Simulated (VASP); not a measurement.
# SrCuO3 (Pm-3m) in VASP: a series of runs

The runs below take SrCuO3 through relaxation of cell and atoms, with r2SCAN.

Program: VASP 6.6.1. These are calculated values, not measurements. Logs are shortened: lines on timing, memory, paths and dates and some standing lists are left out, and cuts for length are marked.

## Step 1: The cell of the first run

Symmetry: Pm-3m, No. 221, cubic system. Conventional cell: a = 3.838 Å, b = 3.838 Å, c = 3.838 Å, α = 90.00°, β = 90.00°, γ = 90.00°. Sr (site symmetry m-3m) has 12 O at 2.71 Å and 8 Cu at 3.32 Å within 3.6 Å. Within 2.5 Å of Cu (site symmetry m-3m) lie 6 O at 1.92 Å. Within 2.5 Å of O (site symmetry 4/mmm) lie 2 Cu at 1.92 Å.

## Step 2: Relaxation of cell and atoms, r2SCAN

The input, POSCAR:

```
SrCuO3
1.0
    3.8384010000      0.0000000000      0.0000000000
    0.0000000000      3.8384010000      0.0000000000
    0.0000000000      0.0000000000      3.8384010000
Sr Cu O
1 1 3
Direct
    0.5000000000      0.5000000000      0.5000000000
    0.0000000000      0.0000000000      0.0000000000
    0.5000000000      0.0000000000      0.0000000000
    0.0000000000      0.5000000000      0.0000000000
    0.0000000000      0.0000000000      0.5000000000
```

The input, INCAR.step1:

```
SYSTEM = SrCuO3
PREC     = Accurate       ! precision mode
ENCUT    = 600            ! plane-wave cutoff, eV
ISMEAR   = 1              ! smearing method
SIGMA    = 0.05           ! smearing width, eV
LREAL    = .FALSE.        ! projectors in reciprocal space
LASPH    = .TRUE.         ! aspherical terms in the spheres
NELM     = 60             ! most SCF steps
GGA      = PE             ! functional
ALGO     = Normal         ! electronic algorithm
EDIFF    = 1E-4           ! SCF threshold, eV
LWAVE    = .TRUE.         ! write WAVECAR
LCHARG   = .FALSE.        ! write CHGCAR
```

The input, INCAR.step2:

```
SYSTEM = SrCuO3
PREC     = Accurate       ! precision mode
ENCUT    = 600            ! plane-wave cutoff, eV
EDIFF    = 1E-6           ! SCF threshold, eV
ISMEAR   = 1              ! smearing method
SIGMA    = 0.05           ! smearing width, eV
LREAL    = .FALSE.        ! projectors in reciprocal space
LASPH    = .TRUE.         ! aspherical terms in the spheres
NELM     = 60             ! most SCF steps
ALGO     = Normal         ! electronic algorithm
ISIF     = 3              ! what is computed and relaxed
LWAVE    = .FALSE.        ! write WAVECAR
LCHARG   = .FALSE.        ! write CHGCAR
METAGGA  = R2SCAN         ! meta-GGA
LMIXTAU  = .TRUE.       
IBRION   = 2              ! ionic algorithm
NSW      = 60             ! ionic steps
EDIFFG   = -0.001         ! ionic threshold
ISTART   = 1
```

The input, KPOINTS:

```
regular mesh
0
G
  5 5 5
  0 0 0
```

Potentials or basis: VASP PAW PBE potentials, release 64 (Sr_sv, Cu, O).

Command:

```bash
$ cat potpaw_PBE.64/Sr_sv/POTCAR potpaw_PBE.64/Cu/POTCAR potpaw_PBE.64/O/POTCAR > POTCAR
$ cp INCAR.step1 INCAR
$ mpirun -np 1 vasp_std > vasp.out
$ cp INCAR.step2 INCAR
$ mpirun -np 1 vasp_std > vasp.out
```

OUTCAR:

```text
SYSTEM = SrCuO3
   PREC = Accurate
   ENCUT = 600
   EDIFF = 1E-6
   ISMEAR = 1
   LREAL = .FALSE.
   LASPH = .TRUE.
   NELM = 60
   ISIF = 3
   METAGGA = R2SCAN
   IBRION = 2
   NSW = 60
   EDIFFG = -0.001
   ISTART = 1

 ion  position               nearest neighbor table
   1  0.500  0.500  0.500-   3 2.71   4 2.71   5 2.71   3 2.71   4 2.71   3 2.71   5 2.71   3 2.71
                             4 2.71   5 2.71   4 2.71   5 2.71   2 3.32   2 3.32   2 3.32   2 3.32
   2  0.000  0.000  0.000-   3 1.92   4 1.92   5 1.92   5 1.92   4 1.92   3 1.92   1 3.32   1 3.32
                             1 3.32   1 3.32   1 3.32   1 3.32   1 3.32   1 3.32
   3  0.500  0.000  0.000-   2 1.92   2 1.92   1 2.71   1 2.71   1 2.71   1 2.71
   4  0.000  0.500  0.000-   2 1.92   2 1.92   1 2.71   1 2.71   1 2.71   1 2.71
   5  0.000  0.000  0.500-   2 1.92   2 1.92   1 2.71   1 2.71   1 2.71   1 2.71

  LATTYP: Found a simple cubic cell.
 ALAT       =     3.8384010000

  Lattice vectors:

 A1 = (   3.8384010000,   0.0000000000,   0.0000000000)
 A2 = (   0.0000000000,   3.8384010000,   0.0000000000)
 A3 = (   0.0000000000,   0.0000000000,   3.8384010000)

Analysis of symmetry for initial positions (statically):
=====================================================================
 Subroutine PRICEL returns:
 Original cell was already a primitive cell.

 Routine SETGRP: Setting up the symmetry group for a
 simple cubic supercell.

 Subroutine GETGRP returns: Found 48 space group operations
 (whereof 48 operations were pure point group operations)
 out of a pool of 48 trial point group operations.

The static configuration has the point symmetry O_h .

Analysis of symmetry for dynamics (positions and initial velocities):
=====================================================================
 Subroutine PRICEL returns:
 Original cell was already a primitive cell.

 Routine SETGRP: Setting up the symmetry group for a
 simple cubic supercell.

 Subroutine GETGRP returns: Found 48 space group operations
 (whereof 48 operations were pure point group operations)
 out of a pool of 48 trial point group operations.

The dynamic configuration has the point symmetry O_h .

 Subroutine INISYM returns: Found 48 space group operations
 (whereof 48 operations are pure point group operations),
 and found     1 'primitive' translations
[... 72 lines left out ...]
   dimension x,y,z NGXF=    64 NGYF=   64 NGZF=   64
   ions per type =               1   1   3
   NGX,Y,Z   is equivalent  to a cutoff of  13.86, 13.86, 13.86 a.u.
   NGXF,Y,Z  is equivalent  to a cutoff of  27.72, 27.72, 27.72 a.u.
 SYSTEM =  SrCuO3
   PREC   = accura    normal or accurate (medium, high low for compatibility)
   ISTART =      1    job   : 0-new  1-cont  2-samecut
   ICHARG =      0    charge: 1-file 2-atom 10-const
   ISPIN  =      1    spin polarized calculation?
   LNONCOLLINEAR =      F non collinear calculations
   LSORBIT =      F    spin-orbit coupling
   LASPH  =      T    aspherical Exc in radial PAW
   ENCUT  =  600.0 eV  44.10 Ry    6.64 a.u.   7.67  7.67  7.67*2*pi/ulx,y,z
   NELM   =     60;   NELMIN=  2; NELMDL=  0     # of ELM steps
   EDIFF  = 0.1E-05   stopping-criterion for ELM
   LREAL  =      F    real-space projection
   EDIFFG = -.1E-02   stopping-criterion for IOM
   NSW    =     60    number of steps for IOM
   IBRION =      2    ionic relax: 0-MD 1-quasi-New 2-CG
   NFREE  =      1    steps in history (QN), initial steepest desc. (CG)
   ISIF   =      3    stress and relaxation
   ISYM   =      2    0-nonsym 1-usesym 2-fastsym
   POTIM  = 0.5000    time-step for ionic-motion
   TEBEG  =    0.0;   TEEND  =   0.0 temperature during run
   PSTRESS=    0.0 pullay stress
   NELECT =      39.0000    total number of electrons
   NUPDOWN=      -1.0000    fix difference up-down
   EMIN   =  10.00;   EMAX   =-10.00  energy-range for DOS
   EFERMI =   0.00;   METHOD = LEGACY
   ISMEAR =     1;   SIGMA  =   0.05  broadening in eV -4-tet -1-fermi 0-gaus
   EFERMI_NEDOS =   21; number of points for ismear=-14 and -15
   IALGO  =     38    algorithm
   IMIX   =      4    mixing-type and parameters
     AMIX     =   0.40;   BMIX     =  1.00
     AMIX_MAG =   1.60;   BMIX_MAG =  1.00
  volume/ion in A,a.u.               =      11.31        76.33
  Fermi-wavevector in a.u.,A,eV,Ry     =   1.446370  2.733243 28.463193  2.091986
  Thomas-Fermi vector in A             =   2.564446
   LORBIT       =      0    0 simple, 1 ext, 2 COOP (PROOUT), +10 PAW based schemes
   METAGGA = R2SCAN    functional components
   LHFCALC =     F    Hartree Fock is set to
   AEXX    =    0.0000 exact exchange contribution
   IVDW    =     0    specifies the selected vdW correction
   LEPSILON=     F    determine dielectric tensor
   LRPA    =     F    only Hartree local field effects (RPA)
 conjugate gradient relaxation of ions
 non-spin polarized calculation
 Methfessel and Paxton  Order N= 1 SIGMA  =   0.05
  energy-cutoff  :      600.00
  volume of cell :       56.55
 maximum number of plane-waves:      1908
 NGX is ok and might be reduce to    32
   NGX = 15   NGY = 15   NGZ = 15

--------------------------------------- Ionic step        1  -------------------------------------------

 number of electron      39.0000000 magnetization

 Free energy of the ion-electron system (eV)
  ---------------------------------------------------
  ext. energy  EPLUGINS =         0.00000000
  ---------------------------------------------------
  free energy    TOTEN  =       -51.53587225 eV

  energy without entropy =      -51.53682897  energy(sigma->0) =      -51.53619116

------------------------ aborting loop because EDIFF is reached ----------------------------------------

  FORCE on cell =-STRESS in cart. coord.  units (eV):
  Direction    XX          YY          ZZ          XY          YZ          ZX
  --------------------------------------------------------------------------------------
  -------------------------------------------------------------------------------------
  Total       -0.3136235     -0.3136235     -0.3136235      0.0000000     -0.0000000      0.0000000
  in kB       -8.8852193     -8.8852193     -8.8852193      0.0000000     -0.0000000      0.0000000
  external PRESSURE =      -8.8852193 kB  Pullay stress =       0.0000000 kB
[... 104 lines left out ...]
--------------------------------------- Ionic step        4  -------------------------------------------

 number of electron      39.0000004 magnetization

 Free energy of the ion-electron system (eV)
  ---------------------------------------------------
  ext. energy  EPLUGINS =         0.00000000
  ---------------------------------------------------
  free energy    TOTEN  =       -51.53666363 eV

  energy without entropy =      -51.53767545  energy(sigma->0) =      -51.53700091

 E-fermi :   2.8701     XC(G=0): -12.1360

 val. band max:        2.8166567681   @ k =   0.4000   0.4000   0.2000
 cond. band min:       2.8883786905   @ k =   0.4000   0.0000   0.0000
 fundamental gap:      0.0717219224
 Fermi energy:         2.8700903018

 k-point     1 :       0.0000    0.0000    0.0000
  band No.  band energies     occupation
      1     -30.1794      2.00000
      2     -16.0896      2.00000
      3     -14.4303      2.00000
      4     -14.4303      2.00000
      5     -11.5733      2.00000
      6     -11.5733      2.00000
[... 281 lines left out ...]
  FREE ENERGIE OF THE ION-ELECTRON SYSTEM (eV)
  ---------------------------------------------------
  free  energy   TOTEN  =       -51.5366636325 eV

  energy  without entropy=      -51.5376754524  energy(sigma->0) =      -51.53700091

 reached required accuracy - stopping structural energy minimisation
```

OUTCAR.step1:

```text
SYSTEM = SrCuO3
   PREC = Accurate
   ENCUT = 600
   ISMEAR = 1
   LREAL = .FALSE.
   LASPH = .TRUE.
[... 478 lines left out ...]
      1.91920      0.00000      0.00000         0.000000      0.000000      0.000000
      0.00000      1.91920      0.00000         0.000000      0.000000      0.000000
      0.00000      0.00000      1.91920         0.000000      0.000000      0.000000
 -----------------------------------------------------------------------------------
    total drift:                                0.000000      0.000000     -0.000000

  FREE ENERGIE OF THE ION-ELECTRON SYSTEM (eV)
  ---------------------------------------------------
  free  energy   TOTEN  =       -26.8162511960 eV

  energy  without entropy=      -26.8161128656  energy(sigma->0) =      -26.81620509
```

It took 2.2 min on 1 thread of Intel Xeon Platinum 8488C (Sapphire Rapids), shared host; peak memory 0.21 GiB.

What came out:

| Quantity | Value |
| --- | --- |
| Free energy | -51.5367 eV |
| Relaxed volume | 11.25 Å³/atom |
| Relaxed cell | a = 3.831 Å, b = 3.831 Å, c = 3.831 Å, α = 90.00°, β = 90.00°, γ = 90.00° |
| Space group after relaxing (to 0.1 Å) | Pm-3m (No. 221) |
| Energy gained by relaxing | 0.2 meV/atom |
| Ionic steps | 4 |
| Pressure after relaxing | 0.0 GPa |
| Band gap on the k mesh | zero (an odd number of electrons rules out a gap without spin polarisation) |

The path:
| step | energy change (eV) | largest force (eV/Å) | pressure (GPa) | volume (Å³) |
| --- | --- | --- | --- | --- |
| 1 | 0.0000 | 0.0000 | -0.89 | 56.55 |
| 2 | -0.0005 | 0.0000 | 0.53 | 56.04 |
| 3 | -0.0008 | 0.0000 | -0.02 | 56.25 |
| 4 | -0.0008 | 0.0000 | -0.01 | 56.24 |

Final structure:
```cif
data_structure
_symmetry_space_group_name_H-M 'P 1'
_symmetry_Int_Tables_number 1
_cell_length_a 3.8314
_cell_length_b 3.8314
_cell_length_c 3.8314
_cell_angle_alpha 90.000
_cell_angle_beta 90.000
_cell_angle_gamma 90.000
_cell_volume 56.24
loop_
_atom_site_label
_atom_site_type_symbol
_atom_site_fract_x
_atom_site_fract_y
_atom_site_fract_z
_atom_site_occupancy
Sr1 Sr 0.50000 0.50000 0.50000 1
Cu1 Cu 0.00000 0.00000 0.00000 1
O1 O 0.50000 0.00000 0.00000 1
O2 O 0.00000 0.50000 0.00000 1
O3 O 0.00000 0.00000 0.50000 1
```

Levels at points of the mesh, in eV from the Fermi level:
```tsv
k point	band 18	band 19	band 20	band 21	band 22	band 23
(0.00, 0.00, 0.00)	-1.03	-0.33	-0.33	-0.33	6.73	6.73
```

Caveat: the PAW data sets were made with another functional, which shifts forces and pressure a little; an odd number of electrons without spin polarisation forces a metal; a magnetic or distorted state may lie lower; semilocal functionals often make such compounds metallic where correlation or magnetic order opens a gap, which also shifts bond lengths. With open d or f shells a metallic result of r2SCAN can be an artefact of self-interaction; +U or a hybrid may open a gap.

(Part 1 of 2 ends here.)

The gap in the log of VASP goes by the Fermi energy; the results here count the filled bands.